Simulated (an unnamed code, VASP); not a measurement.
# Ca8F15 (V_F): VASP beside the unnamed code

One calculation is typed for both programs; each brings its own data sets. How far apart do they land? The cell is taken from a series of runs on this material, whose earlier steps may have relaxed, scaled, displaced or heated it; both programs get it as it stands.

Main program and level: unnamed code; plane waves, with VASP 6.6.1 beside it; HSE06.

## (1) Set-up

The cell holds 23 atoms: 8 Ca and 15 F. Cell: a = 7.795 Å, b = 7.795 Å, c = 7.795 Å, α = 60.0°, β = 60.0°, γ = 60.0°. It derives from CaF2 (CaF2 (Fm-3m)). Nearest the centre at fractional (0.375, 0.375, 0.375): Ca7 at 2.35 Å, Ca6 at 2.36 Å, Ca4 at 2.36 Å, Ca8 at 2.37 Å, F17 at 2.79 Å, F13 at 2.79 Å, F21 at 2.80 Å, F11 at 2.80 Å. The cell carries charge −1.

Structure file:

```xyz
23
Lattice="0.0000 5.5118 5.5118 5.5118 0.0000 5.5118 5.5118 5.5118 0.0000" Properties=species:S:1:pos:R:3 pbc="T T T"
Ca    5.5225    0.0131    5.5138
Ca    2.7625    2.7622    0.0024
Ca    2.7610    0.0137    2.7530
Ca    5.5074    2.7797    2.7696
Ca    0.0107    2.7638    2.7539
Ca    2.7806    5.5052    2.7700
Ca    2.7798    2.7790    5.4972
Ca    5.5072    5.5056    5.4976
F     1.3904    1.3860    1.3767
F     6.8961    6.9020    4.1236
F     4.1379    4.1458    1.3304
F     6.8945    4.1304    6.8903
F     4.1378    1.3397    4.1347
F     9.6680    6.9016    6.8913
F     6.9466    4.1462    4.1346
F     4.1386    6.9013    6.8918
F     1.3453    4.1453    4.1338
F     6.8924    9.6632    6.8894
F     4.1418    6.9411    4.1361
F     6.8958    6.9005    9.6528
F     4.1369    4.1464    6.9325
F     9.6571    9.6535    9.6443
F     6.9028    6.8955    6.8887
```

## (2) VASP: single point, HSE06

With cell and atoms fixed, the geometry can't cause a difference; cores, projectors, grids and the points listed under the comparison can.

Lines of VASP's logs that name or quote its potential files are left out.

The run reads the wave functions of an earlier VASP run, which isn't shown here.

The input, INCAR:

```
SYSTEM = Ca8F15
PREC = Accurate
ENCUT = 520
EDIFF = 1E-06
NELM = 100
ISMEAR = 0
SIGMA = 0.01
LREAL = Auto
ALGO = Normal
LHFCALC = .TRUE.
AEXX = 0.25
GGA = PE
HFSCREEN = 0.208
LASPH = .TRUE.
NELECT = 186
NBANDS = 116
PRECFOCK = Fast
LORBIT = 11
LWAVE = .FALSE.
LCHARG = .FALSE.
ISIF = 2
```

The input, POSCAR:

```
Ca8F15
1.0
    0.0000000000      5.5117591402      5.5117591402
    5.5117591402      0.0000000000      5.5117591402
    5.5117591402      5.5117591402      0.0000000000
Ca F
8 15
Direct
    0.0003952953      0.9999679734      0.0019740903
    0.0001968518      0.0002458003      0.5009548172
    0.0005246604      0.4989542706      0.0019662166
    0.0037975837      0.4986939090      0.5005210186
    0.4995595544      0.0000776870      0.0018724297
    0.4984446442      0.0041118436      0.5003703765
    0.4986104913      0.4987498959      0.0055862153
    0.4985711037      0.4988541742      0.5003143236
    0.1244779600      0.1252917976      0.1269758678
    0.3746137478      0.3735403430      0.8776248407
    0.1213989881      0.1199780769      0.6307691732
    0.3743060612      0.8757968893      0.3750772823
    0.1212498695      0.6289097276      0.1218177962
    0.3741840095      0.8760999789      0.8779688506
    0.1210295369      0.6291045391      0.6312221313
    0.8758147003      0.3745723897      0.3762864815
    0.6290018882      0.1210024215      0.1230792165
    0.8763307033      0.3736137471      0.8768706581
    0.6291455733      0.1212750921      0.6301720995
    0.8760760584      0.8752326731      0.3758804332
    0.6297471676      0.6280220531      0.1225419986
    0.8745517055      0.8752085894      0.8768817074
    0.6242429689      0.6255776442      0.6268053217
```

The input, KPOINTS:

```
Automatic mesh
0
Gamma
1 1 1
0 0 0
```

PAW data sets: Ca_sv and F (PBE family, release 64).

The run is started by

```bash
$ export OMP_NUM_THREADS=3
$ mpirun -np 1 vasp_gam
```

Numbers of over 12 decimals in the logs are rounded to 6 here.

Output:

```text
[banner, memory and clock lines left out]
running    1 mpi-ranks, on    1 nodes
 distrk:  each k-point on    1 cores,    1 groups
 distr:  one band on    1 cores,    1 groups
 Offloading initialized ...    1 GPUs detected
 POSCAR found type information on POSCAR CaF
 POSCAR found :  2 types and      23 ions
 LDA part: xc-table for (Slater+PW92), standard interpolation
 found WAVECAR, reading the header
 POSCAR, INCAR and KPOINTS ok, starting setup
 FFT: planning ... GRIDC
 FFT: planning ... GRID_SOFT
 FFT: planning ... GRID
 reading WAVECAR
 the WAVECAR file was read successfully
 initial charge from wavefunction
 entering main loop
       N       E                     dE             d eps       ncg     rms          rms(c)
DAV:   1    -0.150742969249E+03   -0.15074E+03   -0.50553E+00   296   0.861E+00    0.154E+00
DAV:   2    -0.150743859780E+03   -0.89053E-03   -0.29762E-01   296   0.216E+00    0.930E-01
DAV:   3    -0.150721273865E+03    0.22586E-01   -0.82906E-02   304   0.996E-01    0.604E-01
DAV:   4    -0.150718539310E+03    0.27346E-02   -0.10039E-02   328   0.325E-01    0.399E-01
DAV:   5    -0.150716787943E+03    0.17514E-02   -0.17166E-03   324   0.163E-01    0.208E-01
DAV:   6    -0.150716285343E+03    0.50260E-03   -0.49836E-04   316   0.854E-02    0.109E-01
DAV:   7    -0.150716128224E+03    0.15712E-03   -0.10675E-04   292   0.409E-02    0.642E-02
DAV:   8    -0.150716082594E+03    0.45630E-04   -0.48752E-05   384   0.240E-02    0.396E-02
DAV:   9    -0.150716072090E+03    0.10504E-04   -0.13515E-05   296   0.137E-02    0.242E-02
DAV:  10    -0.150716070772E+03    0.13177E-05   -0.41176E-06   248   0.843E-03    0.143E-02
DAV:  11    -0.150716071616E+03   -0.84354E-06   -0.16081E-06   192   0.547E-03
   1 F= -.15071607E+03 E0= -.15071607E+03  d E =-.287563E-89
```

OUTCAR, selected parts (step 2):

```text
NELECT = 186

 ion  position               nearest neighbor table
   1  0.000  1.000  0.002-  13 2.36  11 2.36  17 2.36  18 2.38  14 2.38  20 2.38   9 2.38  22 2.39

  LATTYP: Found a face centered cubic cell.
 ALAT       =    11.0235182804

 Subroutine GETGRP returns: Found  1 space group operations
 (whereof  1 operations were pure point group operations)

The static configuration has the point symmetry C_1 .

 Found      1 irreducible k-points:

   k-points           NKPTS =      1   k-points in BZ     NKDIM =      1   number of bands    NBANDS=    116

   dimension x,y,z NGX =    60 NGY =   60 NGZ =   60
   dimension x,y,z NGXF=   120 NGYF=  120 NGZF=  120

   ENCUT  =  520.0 eV  38.22 Ry    6.18 a.u.  14.49 14.49 14.49*2*pi/ulx,y,z

 k-points in reciprocal lattice and weights: Automatic mesh
   0.00000000  0.00000000  0.00000000       1.000

  exchange ACFDT corr.  =         0.00000000  see jH, gK, PRB 81, 115126

 average (electrostatic) potential at core
       1 -41.4846       2 -41.4873       3 -41.4827       4 -41.3476       5 -41.4861
       6 -41.3466       7 -41.3456       8 -41.3435       9 -70.0213      10 -69.9433
      11 -69.9348      12 -69.9457      13 -69.9351      14 -69.9482      15 -69.9361
      16 -69.9432      17 -69.9316      18 -69.9438      19 -69.9344      20 -69.9468
      21 -69.9340      22 -69.8629      23 -69.7869

 E-fermi :   4.1456

 k-point     1 :       0.0000    0.0000    0.0000
  band No.  band energies     occupation
    ...
     89      -3.2618      2.00000
     90      -3.0278      2.00000
     91      -3.0274      2.00000
     92      -3.0269      2.00000
     93       4.0038      2.00000
     94       7.0464      0.00000
     95       7.0488      0.00000
     96       7.0540      0.00000
     97       7.1078      0.00000
     98       8.6019      0.00000
    ...

  Total        5.3699560      5.3805387      5.3858821      0.0115158      0.0114912      0.0060082
  in kB       25.6909773     25.7416070     25.7671709      0.0550941      0.0549760      0.0287443
  external PRESSURE =      25.7332517 kB  Pullay stress =       0.0000000 kB

  energy-cutoff  :      520.00
  volume of cell :      334.89
      direct lattice vectors                 reciprocal lattice vectors
     0.000000000  5.511759140  5.511759140    -0.090715140  0.090715140  0.090715140
     5.511759140  0.000000000  5.511759140     0.090715140 -0.090715140  0.090715140
     5.511759140  5.511759140  0.000000000     0.090715140  0.090715140 -0.090715140

 POSITION                                       TOTAL-FORCE (eV/Angst)
 -----------------------------------------------------------------------------------
      5.52246      0.01306      5.51376         0.002284     -0.003584     -0.001270
      2.76250      2.76223      0.00244        -0.000622      0.000793     -0.001143
      2.76095      0.01373      2.75301         0.000872     -0.003923     -0.002150
      5.50743      2.77968      2.76961        -0.006913      0.002354      0.002196
      0.01075      2.76377      2.75388         0.001358     -0.000750     -0.000971
      2.78058      5.50523      2.76997        -0.000896     -0.000307      0.003994
      2.77978      2.77901      5.49721        -0.002191      0.008722     -0.003589
      5.50718      5.50562      5.49757        -0.005313      0.001976     -0.003905
      1.39044      1.38595      1.37667        -0.003795      0.000476      0.000094
      6.89612      6.90204      4.12365        -0.001304     -0.002855      0.004483
      4.13794      4.14577      1.33041         0.001657      0.000216     -0.077976
      6.89452      4.13042      6.89027         0.009799      0.004332      0.000261
      4.13783      1.33973      4.13470         0.010273     -0.074793      0.002678
      9.66800      6.90156      6.89126        -0.012809     -0.001735     -0.000785
      6.94662      4.14623      4.13456         0.080434     -0.004676     -0.002037
      4.13855      6.90128      6.89183        -0.005785      0.000363     -0.004609
      1.34532      4.14529      4.13384        -0.082270     -0.000868      0.000979
      6.89237      9.66322      6.88939         0.008799     -0.008191      0.002594
      4.14180      6.94106      4.13614        -0.004637      0.088001     -0.004082
      6.89583      6.90048      9.65279         0.003578      0.001352     -0.000996
      4.13693      4.14644      6.93252         0.008582     -0.008081      0.088767
      9.65710      9.65348      9.64426        -0.001823     -0.003410     -0.002208
      6.90283      6.89548      6.88871         0.000724      0.004587     -0.000323
 -----------------------------------------------------------------------------------
    total drift:                                0.003290     -0.015167      0.000550

  FREE ENERGIE OF THE ION-ELECTRON SYSTEM (eV)
  ---------------------------------------------------
  free  energy   TOTEN  =      -150.7160716160 eV

  energy  without entropy=     -150.7160716160  energy(sigma->0) =     -150.71607162

 total charge
# of ion       s       p       d       tot
------------------------------------------
    1        2.023   5.874   0.176   8.073
    2        2.023   5.874   0.176   8.073
    3        2.023   5.874   0.176   8.073
    4        2.037   5.863   0.172   8.072
    5        2.023   5.874   0.176   8.073
    6        2.037   5.863   0.172   8.072
    7        2.037   5.863   0.172   8.072
    8        2.037   5.863   0.172   8.072
    9        1.744   4.425   0.000   6.169
   10        1.744   4.423   0.000   6.166
   11        1.746   4.418   0.000   6.164
   12        1.744   4.423   0.000   6.166
   13        1.746   4.418   0.000   6.164
   14        1.744   4.423   0.000   6.166
   15        1.746   4.418   0.000   6.164
   16        1.744   4.422   0.000   6.166
   17        1.746   4.418   0.000   6.164
   18        1.744   4.422   0.000   6.166
   19        1.746   4.418   0.000   6.164
   20        1.744   4.422   0.000   6.166
   21        1.746   4.418   0.000   6.164
   22        1.744   4.424   0.000   6.168
   23        1.750   4.407   0.000   6.157
--------------------------------------------------
tot         42.418 113.245   1.393 157.055
```

The run ends at a pressure of 2.57 GPa, with forces up to 0.090 eV/Å.

(Part 1 of 2 ends here.)

[Lines on the potential files, build, host, timing and source positions are cut from VASP's logs without a mark.]

[Logs are printed without paths, hosts, clocks, repeated set-up lines and the standing remarks that a program may print on its own settings, such as how far it seeks lower states.]

[Hosts, paths, dates, database ids (printed as entryN), source tags and the programs' standing remarks are cut or masked in the printed files.]

[VASP runs that did not converge can be left out without a line of their own.]
